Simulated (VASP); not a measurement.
# YbSn3 (Pm-3m) in VASP: notebook

The runs below take YbSn3 through single point, with PBEsol.

All numbers are computed with VASP 6.6.1; they aren't measurements. Logs are shortened: lines on timing, memory, paths and dates and some standing lists are left out, and cuts for length are marked.

## 1. The cell of the first run

Symmetry: Pm-3m, No. 221, cubic system. The conventional cell has a = 4.861 Å, b = 4.861 Å, c = 4.861 Å, α = 90.00°, β = 90.00°, γ = 90.00°. Within 4.5 Å of Yb (site symmetry m-3m) lie 12 Sn at 3.44 Å. Sn (site symmetry 4/mmm) has 4 Yb at 3.44 Å and 8 Sn at 3.44 Å within 4.5 Å.

## 2. Single point, PBEsol

INCAR reads:

```
SYSTEM = YbSn3
PREC = Accurate
ENCUT = 520
EDIFF = 1E-6
ISMEAR = -1
SIGMA = 0.1
LREAL = .FALSE.
LASPH = .TRUE.
NELM = 80
ALGO = Normal
ISIF = 2
LWAVE = .FALSE.
LCHARG = .TRUE.
GGA = PS
LELF = .TRUE.
LVHAR = .TRUE.
NBANDS = 41
```

KPOINTS reads:

```
regular mesh
0
G
  2 2 2
  0 0 0
```

POSCAR reads:

```
YbSn3
1.0
    4.8610000000      0.0000000000      0.0000000000
    0.0000000000      4.8610000000      0.0000000000
    0.0000000000      0.0000000000      4.8610000000
Yb Sn
1 3
Direct
    0.0000000000      0.0000000000      0.0000000000
    0.0000000000      0.5000000000      0.5000000000
    0.5000000000      0.0000000000      0.5000000000
    0.5000000000      0.5000000000      0.0000000000
```

Potentials or basis: VASP PAW PBE potentials, release 64 (Yb, Sn_d).

Run with:

```sh
cat potpaw_PBE.64/Yb/POTCAR potpaw_PBE.64/Sn_d/POTCAR > POTCAR
mpirun -np 1 vasp_std > vasp.out
```

OUTCAR:

```text
SYSTEM = YbSn3
   PREC = Accurate
   ENCUT = 520
   EDIFF = 1E-6
   ISMEAR = -1
   LREAL = .FALSE.
   LASPH = .TRUE.
   NELM = 80
   ISIF = 2
   GGA = PS

 ion  position               nearest neighbor table
   1  0.000  0.000  0.000-   2 3.44   3 3.44   4 3.44   2 3.44   3 3.44   2 3.44   4 3.44   2 3.44
                             3 3.44   4 3.44   3 3.44   4 3.44
   2  0.000  0.500  0.500-   1 3.44   3 3.44   4 3.44   1 3.44   4 3.44   1 3.44   3 3.44   1 3.44
                             3 3.44   4 3.44   4 3.44   3 3.44
   3  0.500  0.000  0.500-   1 3.44   2 3.44   4 3.44   1 3.44   4 3.44   2 3.44   4 3.44   4 3.44
                             1 3.44   2 3.44   1 3.44   2 3.44
   4  0.500  0.500  0.000-   1 3.44   2 3.44   3 3.44   2 3.44   3 3.44   1 3.44   3 3.44   3 3.44
                             1 3.44   2 3.44   2 3.44   1 3.44

  LATTYP: Found a simple cubic cell.
 ALAT       =     4.8610000000

  Lattice vectors:

 A1 = (   4.8610000000,   0.0000000000,   0.0000000000)
 A2 = (   0.0000000000,   4.8610000000,   0.0000000000)
 A3 = (   0.0000000000,   0.0000000000,   4.8610000000)

Analysis of symmetry for initial positions (statically):
=====================================================================
 Subroutine PRICEL returns:
 Original cell was already a primitive cell.

 Routine SETGRP: Setting up the symmetry group for a
 simple cubic supercell.

 Subroutine GETGRP returns: Found 48 space group operations
 (whereof 48 operations were pure point group operations)
 out of a pool of 48 trial point group operations.

The static configuration has the point symmetry O_h .

Analysis of symmetry for dynamics (positions and initial velocities):
=====================================================================
 Subroutine PRICEL returns:
 Original cell was already a primitive cell.

 Routine SETGRP: Setting up the symmetry group for a
 simple cubic supercell.

 Subroutine GETGRP returns: Found 48 space group operations
 (whereof 48 operations were pure point group operations)
 out of a pool of 48 trial point group operations.

The dynamic configuration has the point symmetry O_h .

 Subroutine INISYM returns: Found 48 space group operations
 (whereof 48 operations are pure point group operations),
 and found     1 'primitive' translations

----------------------------------------------------------------------------------------

                                     Primitive cell

  volume of cell :     114.8621

  direct lattice vectors                    reciprocal lattice vectors
     4.861000000  0.000000000  0.000000000     0.205718988  0.000000000  0.000000000
     0.000000000  4.861000000  0.000000000     0.000000000  0.205718988  0.000000000
     0.000000000  0.000000000  4.861000000     0.000000000  0.000000000  0.205718988

  length of vectors
     4.861000000  4.861000000  4.861000000     0.205718988  0.205718988  0.205718988

  position of ions in fractional coordinates (direct lattice)
     0.000000000  0.000000000  0.000000000
     0.000000000  0.500000000  0.500000000
     0.500000000  0.000000000  0.500000000
     0.500000000  0.500000000  0.000000000

  ion indices of the primitive-cell ions
   primitive index   ion index
                 1           1
                 2           2
                 3           3
                 4           4

----------------------------------------------------------------------------------------

 KPOINTS: regular mesh

Automatic generation of k-mesh.
 Grid dimensions read from file:
 generate k-points for:    2    2    2

 Generating k-lattice:

  Cartesian coordinates                     Fractional coordinates (reciprocal lattice)
     0.102859494  0.000000000  0.000000000     0.500000000  0.000000000  0.000000000
     0.000000000  0.102859494  0.000000000     0.000000000  0.500000000  0.000000000
     0.000000000  0.000000000  0.102859494     0.000000000  0.000000000  0.500000000

  Length of vectors
     0.102859494  0.102859494  0.102859494

  Shift w.r.t. Gamma in fractional coordinates (k-lattice)
     0.000000000  0.000000000  0.000000000

 Subroutine IBZKPT returns following result:
 ===========================================

 Found      4 irreducible k-points:

 Following reciprocal coordinates:
            Coordinates               Weight
  0.000000  0.000000  0.000000      1.000000
  0.500000  0.000000  0.000000      3.000000
  0.500000  0.500000  0.000000      3.000000
  0.500000  0.500000  0.500000      1.000000
   k-points           NKPTS =      4   k-points in BZ     NKDIM =      4   number of bands    NBANDS=     41
   number of dos      NEDOS =    301   number of ions     NIONS =      4
   total plane-waves  NPLWV =  46656
   dimension x,y,z NGX =    36 NGY =   36 NGZ =   36
   dimension x,y,z NGXF=    72 NGYF=   72 NGZF=   72
   ions per type =               1   3
   NGX,Y,Z   is equivalent  to a cutoff of  12.31, 12.31, 12.31 a.u.
   NGXF,Y,Z  is equivalent  to a cutoff of  24.62, 24.62, 24.62 a.u.
 SYSTEM =  YbSn3
   PREC   = accura    normal or accurate (medium, high low for compatibility)
   ISTART =      0    job   : 0-new  1-cont  2-samecut
   ICHARG =      2    charge: 1-file 2-atom 10-const
   ISPIN  =      1    spin polarized calculation?
   LNONCOLLINEAR =      F non collinear calculations
   LSORBIT =      F    spin-orbit coupling
   LASPH  =      T    aspherical Exc in radial PAW
   ENCUT  =  520.0 eV  38.22 Ry    6.18 a.u.   9.04  9.04  9.04*2*pi/ulx,y,z
   NELM   =     80;   NELMIN=  2; NELMDL= -5     # of ELM steps
   EDIFF  = 0.1E-05   stopping-criterion for ELM
   LREAL  =      F    real-space projection
   EDIFFG = 0.1E-04   stopping-criterion for IOM
   NSW    =      0    number of steps for IOM
   IBRION =     -1    ionic relax: 0-MD 1-quasi-New 2-CG
   NFREE  =      0    steps in history (QN), initial steepest desc. (CG)
   ISIF   =      2    stress and relaxation
   ISYM   =      2    0-nonsym 1-usesym 2-fastsym
   POTIM  = 0.5000    time-step for ionic-motion
   TEBEG  =    0.0;   TEEND  =   0.0 temperature during run
   PSTRESS=    0.0 pullay stress
   NELECT =      66.0000    total number of electrons
   NUPDOWN=      -1.0000    fix difference up-down
   EMIN   =  10.00;   EMAX   =-10.00  energy-range for DOS
   EFERMI =   0.00;   METHOD = LEGACY
   ISMEAR =    -1;   SIGMA  =   0.10  broadening in eV -4-tet -1-fermi 0-gaus
   EFERMI_NEDOS =   21; number of points for ismear=-14 and -15
   IALGO  =     38    algorithm
   IMIX   =      4    mixing-type and parameters
     AMIX     =   0.40;   BMIX     =  1.00
     AMIX_MAG =   1.60;   BMIX_MAG =  1.00
  volume/ion in A,a.u.               =      28.72       193.78
  Fermi-wavevector in a.u.,A,eV,Ry     =   1.361018  2.571951 25.203022  1.852370
  Thomas-Fermi vector in A             =   2.487630
   LORBIT       =      0    0 simple, 1 ext, 2 COOP (PROOUT), +10 PAW based schemes
   GGA     = PS    functional components
   LHFCALC =     F    Hartree Fock is set to
   AEXX    =    0.0000 exact exchange contribution
   IVDW    =     0    specifies the selected vdW correction
   LEPSILON=     F    determine dielectric tensor
   LRPA    =     F    only Hartree local field effects (RPA)
 non-spin polarized calculation
  energy-cutoff  :      520.00
  volume of cell :      114.86
 maximum number of plane-waves:      3136
   NGX = 19   NGY = 19   NGZ = 19

 number of electron      66.0000032 magnetization

 Free energy of the ion-electron system (eV)
  ---------------------------------------------------
  ext. energy  EPLUGINS =         0.00000000
  ---------------------------------------------------
  free energy    TOTEN  =       -17.13758634 eV

  energy without entropy =      -17.00310566  energy(sigma->0) =      -17.07034600

 E-fermi :   5.9228     XC(G=0): -10.3233

 val. band max:        5.7211399715   @ k =   0.5000   0.0000   0.0000
 cond. band min:       6.0559476887   @ k =   0.5000   0.0000   0.0000
 fundamental gap:      0.3348077172
 Fermi energy:         5.9227935536

 k-point     1 :       0.0000    0.0000    0.0000
  band No.  band energies     occupation
      1     -45.8429      2.00000
      2     -18.1147      2.00000
      3     -18.1147      2.00000
      4     -18.1147      2.00000
      5     -15.2860      2.00000
      6     -15.2848      2.00000
[... 33 lines left out ...]
     40       8.8298      0.00000
     41       8.8298      0.00000

 k-point     2 :       0.5000    0.0000    0.0000
  band No.  band energies     occupation
      1     -45.8428      2.00000
      2     -18.1304      2.00000
      3     -18.1177      2.00000
      4     -18.1177      2.00000
      5     -15.2790      2.00000
      6     -15.2423      2.00000
[... 33 lines left out ...]
     40       9.6704      0.00000
     41      11.9665      0.00000

 k-point     3 :       0.5000    0.5000    0.0000
  band No.  band energies     occupation
      1     -45.8427      2.00000
      2     -18.1272      2.00000
      3     -18.1272      2.00000
      4     -18.1204      2.00000
      5     -15.2331      2.00000
      6     -15.2331      2.00000
[... 33 lines left out ...]
     40      10.8543      0.00000
     41      11.2164      0.00000

 k-point     4 :       0.5000    0.5000    0.5000
  band No.  band energies     occupation
      1     -45.8427      2.00000
      2     -18.1235      2.00000
      3     -18.1235      2.00000
      4     -18.1235      2.00000
      5     -15.2450      2.00000
      6     -15.2450      2.00000
[... 33 lines left out ...]
     40      11.5419      0.00000
     41      11.5451      0.00000

------------------------ aborting loop because EDIFF is reached ----------------------------------------

  FORCE on cell =-STRESS in cart. coord.  units (eV):
  Direction    XX          YY          ZZ          XY          YZ          ZX
  --------------------------------------------------------------------------------------
  -------------------------------------------------------------------------------------
  Total       -3.6158495     -3.6158495     -3.6158495      0.0000000      0.0000000      0.0000000
  in kB      -50.4363977    -50.4363977    -50.4363977      0.0000000      0.0000000      0.0000000
  external PRESSURE =     -50.4363977 kB  Pullay stress =       0.0000000 kB

 VOLUME and BASIS-vectors are now :
 -----------------------------------------------------------------------------
  energy-cutoff  :      520.00
  volume of cell :      114.86
      direct lattice vectors                 reciprocal lattice vectors
     4.861000000  0.000000000  0.000000000     0.205718988  0.000000000  0.000000000
     0.000000000  4.861000000  0.000000000     0.000000000  0.205718988  0.000000000
     0.000000000  0.000000000  4.861000000     0.000000000  0.000000000  0.205718988

 POSITION                                       TOTAL-FORCE (eV/Angst)
 -----------------------------------------------------------------------------------
      0.00000      0.00000      0.00000         0.000000      0.000000      0.000000
      0.00000      2.43050      2.43050         0.000000      0.000000      0.000000
      2.43050      0.00000      2.43050         0.000000      0.000000      0.000000
      2.43050      2.43050      0.00000         0.000000      0.000000      0.000000
 -----------------------------------------------------------------------------------
    total drift:                                0.000000      0.000000      0.000000

  FREE ENERGIE OF THE ION-ELECTRON SYSTEM (eV)
  ---------------------------------------------------
  free  energy   TOTEN  =       -17.1375863387 eV

  energy  without entropy=      -17.0031056624  energy(sigma->0) =      -17.07034600
```

Run time: 49 s. Hardware: 1 thread of Intel Xeon 8259CL, shared host; peak memory 0.21 GiB.

Results:

| Property | Result |
| --- | --- |
| Free energy | -17.1376 eV |
| Pressure | -5.0 GPa |
| Band gap on the k mesh | zero (bands 33 and 34 overlap by 1.03 eV) |

Caveat: the k points lie up to 0.65 Å⁻¹ apart, too coarse for converged energies and pressures of a metal; the PAW data sets were made with another functional, which shifts forces and pressure a little; spin-orbit coupling is left out, which moves the levels of the heavy elements. Spin polarisation is off, so any magnetic state and its effect on volume and gap are missing.

## 3. Single point, PBEsol

INCAR reads:

```
SYSTEM = YbSn3
PREC     = Accurate       ! precision mode
ENCUT    = 520            ! plane-wave cutoff, eV
EDIFF    = 1E-6           ! SCF threshold, eV
ISMEAR   = -1             ! smearing method
SIGMA    = 0.1            ! smearing width, eV
LREAL    = .False.        ! projectors in reciprocal space
LASPH    = .True.         ! aspherical terms in the spheres
NELM     = 100            ! most SCF steps
ALGO     = Normal         ! electronic algorithm
ISIF     = 2              ! what is computed and relaxed
LWAVE    = .False.        ! write WAVECAR
LCHARG   = .False.        ! write CHGCAR
GGA      = PS             ! functional
NBANDS   = 41             ! bands
```

KPOINTS reads:

```
regular mesh
0
Gamma
  5 5 5
  0 0 0
```

POSCAR is that of step 2.

Potentials or basis: VASP PAW PBE potentials, release 64 (Yb, Sn_d).

Run with:

```sh
cat potpaw_PBE.64/Yb/POTCAR potpaw_PBE.64/Sn_d/POTCAR > POTCAR
mpirun -np 1 vasp_std > vasp.out
```

Wall time 70 s (1 thread of Intel Xeon 8259CL, shared host); peak memory 0.23 GiB.

The run converged. Its results:

* Free energy: -18.2938 eV
* Pressure: -6.3 GPa
* Band gap on the k mesh: zero (bands 33 and 34 overlap by 1.27 eV)

Levels at points of the mesh, in eV from the Fermi level:
```
           k point  band 29  band 30  band 31  band 32  band 33  band 34  band 35  band 36  band 37  band 38
(0.00, 0.00, 0.00)    -0.56    -0.51    -0.51    -0.51     1.09     2.11     2.11     2.11     2.65     2.65
```

Caveat: the cell stands under tension; the PAW data sets were made with another functional, which shifts forces and pressure a little; spin-orbit coupling is left out, which moves the levels of the heavy elements.

The gap in the log of VASP goes by the Fermi energy; the results here count the filled bands.